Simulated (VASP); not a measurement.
# MgSe: convergence, energy along a vibration (SMASS = -2)

MgSe, Fm-3m (no. 225), atoms displaced along the mode, 2 atoms in the cell. PBE, energy along a line of displacements; PAW potentials Se, Mg (PBE set). VASP 6.6.1.

Wanted: harmonic frequency within 1 %.

Space group without the displacement: Fm-3m (no. 225); Mode: optical mode at Gamma along x.

POSCAR of the starting run:
```
MgSe
1.0
    0.0000000000      2.7255000000      2.7255000000
    2.7255000000      0.0000000000      2.7255000000
    2.7255000000      2.7255000000      0.0000000000
Se Mg
1 1
Direct
    0.5034539021      0.4965460979      0.4965460979
   -0.0112223041      0.0112223041      0.0112223041

    0.0047068051   0.0000000000   0.0000000000
   -0.0152931949   0.0000000000   0.0000000000
```

The series start from k mesh: 5 × 5 × 5; Cutoff (eV): 280; Step along the mode (Å): 0.02; Electronic threshold (eV): 1e-7. Each series keeps the choices made before it, and each single choice may use up half of a tolerance.

## k mesh

| k mesh | Harmonic frequency (THz) | Time (s) |
|---|---|---|
| 2 × 2 × 2 | 4.547 | 17 |
| 3 × 3 × 3 | 5.439 | 17 |
| 4 × 4 × 4 | 5.626 | 19 |
| 5 × 5 × 5 | 5.686 | 30 |
| 6 × 6 × 6 | 5.705 | 32 |
| 8 × 8 × 8 (reference) | 5.713 | 58 |

Chosen: 5 × 5 × 5, the loosest value from which every tighter one stays within half of the tolerance.

## Cutoff (eV)

| Cutoff (eV) | Harmonic frequency (THz) | Time (s) |
|---|---|---|
| 150 | 5.628 | 13 |
| 180 | 5.721 | 18 |
| 210 | 5.741 | 18 |
| 250 | 5.688 | 20 |
| 280 | 5.686 | 30 |
| 320 (reference) | 5.687 | 22 |

Chosen: 250.

## Electronic threshold (eV)

| Electronic threshold (eV) | Harmonic frequency (THz) | Time (s) |
|---|---|---|
| 0.001 | 5.679 | 14 |
| 0.0001 | 5.679 | 15 |
| 1e-5 | 5.679 | 18 |
| 1e-6 | 5.679 | 20 |
| 1e-7 | 5.679 | 23 |
| 1e-8 (reference) | 5.679 | 26 |

Chosen: 0.001.

Also changed on the way: Step along the mode (Å): 0.08.

## All choices together

| Input | Harmonic frequency (THz) | Time (s) |
|---|---|---|
| defaults on a coarse mesh (naive) | 5.488 | 2.8 |
| chosen settings | 5.679 | 14 |
| reference settings throughout | 5.714 | 57 |

The tolerance is met.

## The input

INCAR:
```
ALGO     = Normal         # electronic algorithm
EDIFF    = 0.001          # SCF threshold, eV
ENCUT    = 250            # plane-wave cutoff, eV
GGA      = PE             # functional
IBRION   = 0              # ionic algorithm
ISMEAR   = 0              # smearing method
ISYM     = 0            
IWAVPR   = 11           
KPAR     = 2            
LASPH    = True           # aspherical terms in the spheres
LCHARG   = False          # write CHGCAR
LREAL    = False          # projectors in reciprocal space
LWAVE    = False          # write WAVECAR
NELMIN   = 4            
NSW      = 9              # ionic steps
POTIM    = 1              # step
PREC     = Accurate       # precision mode
SIGMA    = 0.03           # smearing width, eV
SMASS    = -2            
```

KPOINTS:
```
Automatic mesh
0
Gamma
  5 5 5
  0 0 0
```

POSCAR:
```
MgSe
1.0
    0.0000000000      2.7255000000      2.7255000000
    2.7255000000      0.0000000000      2.7255000000
    2.7255000000      2.7255000000      0.0000000000
Se Mg
1 1
Direct
    0.5138156083      0.4861843917      0.4861843917
   -0.0448892165      0.0448892165      0.0448892165

    0.0188272203   0.0000000000   0.0000000000
   -0.0611727797   0.0000000000   0.0000000000
```

Commands:
```
cat potpaw_PBE.64/Se/POTCAR potpaw_PBE.64/Mg/POTCAR > POTCAR
mpirun -np 2 vasp_std > vasp.out
```

Limits: NELMIN = 4 forces that many electronic steps, so a loose EDIFF looks better here than it is.

The chosen input took VASP 6.6.1 14 s on 2 cores (Intel Xeon Platinum 8259CL @ 2.50GHz (Skylake/Cascade Lake)), a shared host.

## An input that fails: electronic threshold far too loose

It runs to its end, but against the unchanged starting input it is off by 1.7 % in the harmonic frequency.

Changes against the starting input:
```
- EDIFF = 1e-07
- NELMIN = 4
+ EDIFF = 0.1
```
